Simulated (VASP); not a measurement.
A run of VASP 6.6.1 is set up as follows.

File INCAR:

```
SYSTEM = ThH2
PREC = Accurate ; ENCUT = 520
EDIFF = 1E-6 ; ISMEAR = -1
SIGMA = 0.05 ; LREAL = .FALSE.
LASPH = .TRUE. ; NELM = 80
ALGO = Normal ; ISIF = 2
LWAVE = .FALSE. ; LCHARG = .FALSE.
METAGGA = R2SCAN ; LMIXTAU = .TRUE.
```

KPOINTS

```
regular mesh
0
G
  9 9 9
  0 0 0
```

The input POSCAR:

```
ThH2
1.0
   -2.0500000000      2.0500000000      2.5150000000
    2.0500000000     -2.0500000000      2.5150000000
    2.0500000000      2.0500000000     -2.5150000000
Th H
1 2
Direct
    0.0000000000      0.0000000000      0.0000000000
    0.2500000000      0.7500000000      0.5000000000
    0.7500000000      0.2500000000      0.5000000000
```

Potentials or basis: VASP PAW PBE potentials, release 64 (Th, H).

Run with:

```bash
$ cat potpaw_PBE.64/Th/POTCAR potpaw_PBE.64/H/POTCAR > POTCAR
$ mpirun -np 1 vasp_std > vasp.out
```

**Question.** What does it give for the pressure?

**Answer.** -3.5 GPa.

**Question.** Estimate the band gap on the k mesh.

**Answer.** None (metal or under the smearing width).

Stress tensor (GPa, compression positive):
```
-3.89  0.00  0.00
 0.00 -3.89  0.00
 0.00  0.00 -2.64
```

Caveat: the PAW data sets were made with another functional, which shifts forces and pressure a little; spin-orbit coupling is left out, which moves the levels of the heavy elements.

The r2SCAN single point behind this (3 atoms in its input) took 4.8 min (wall time) on one MPI rank of Intel Xeon Platinum 8488C (Sapphire Rapids). The host was shared with other jobs.
